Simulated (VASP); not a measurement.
# SbAs under changes of volume

One of the cells (26.599 Å³/atom); the others are scaled copies at fixed shape and fractional positions:

```xyz
2
Lattice="2.0327 1.1736 3.7166 -2.0327 1.1736 3.7166 0.0000 -2.3472 3.7166" Properties=species:S:1:pos:R:3 pbc="T T T"
Sb    0.0000    0.0000    8.5954
As    0.0000    0.0000    2.5544
```

The cell is a database's computed one.

- Program: VASP 6.6.1
- Functional: r2SCAN
- Potentials or basis: VASP PAW PBE potentials, release 64 (Sb, As)
- Cutoff: 520 eV
- k mesh: 8 × 8 × 8
- Occupations: fermi-dirac, width 0.05 eV
- Spin: no spin polarisation

| volume (Å³/atom) | energy over the lowest point (meV/atom) | pressure (GPa) | largest force (eV/Å) |
| --- | --- | --- | --- |
| 25.535 | 8.60 | 2.8 | 0.256 |
| 26.067 | 1.93 | 1.3 | 0.114 |
| 26.599 | 0.00 | -0.1 | 0.015 |
| 27.131 | 2.33 | -1.3 | 0.136 |
| 27.663 | ? | ? | ? |

**Question.** What does the run at 27.663 Å³/atom give?

**Answer.** Energy over the lowest point 8.50 meV/atom; pressure -2.4 GPa; largest force 0.248 eV/Å.

Worked out: A Birch-Murnaghan fit of order 2 (a polynomial in V^(-2/3)) to the other rows has its minimum at 26.57 Å³/atom with B0 = V·E''(V) = 65 GPa at fixed shape and positions, which overstates the stiffness. It gives 8.54 meV/atom at 27.663 Å³/atom, against the run's 8.50, and -dE/dV = -2.4 GPa, against -2.4.

Energies are extrapolated to zero smearing.

Caveats: the PAW data sets were made with another functional, which shifts forces and pressure a little.

Time and hardware: 5 timed runs behind this (r2SCAN equation of state; inputs of 2 atoms) took 41 to 70 s of wall time each (median 66 s), on one MPI rank of Intel Xeon 6975P-C (Granite Rapids). Launch command: `mpirun -np 1 vasp_std > vasp.out`. The hosts were shared with other jobs.
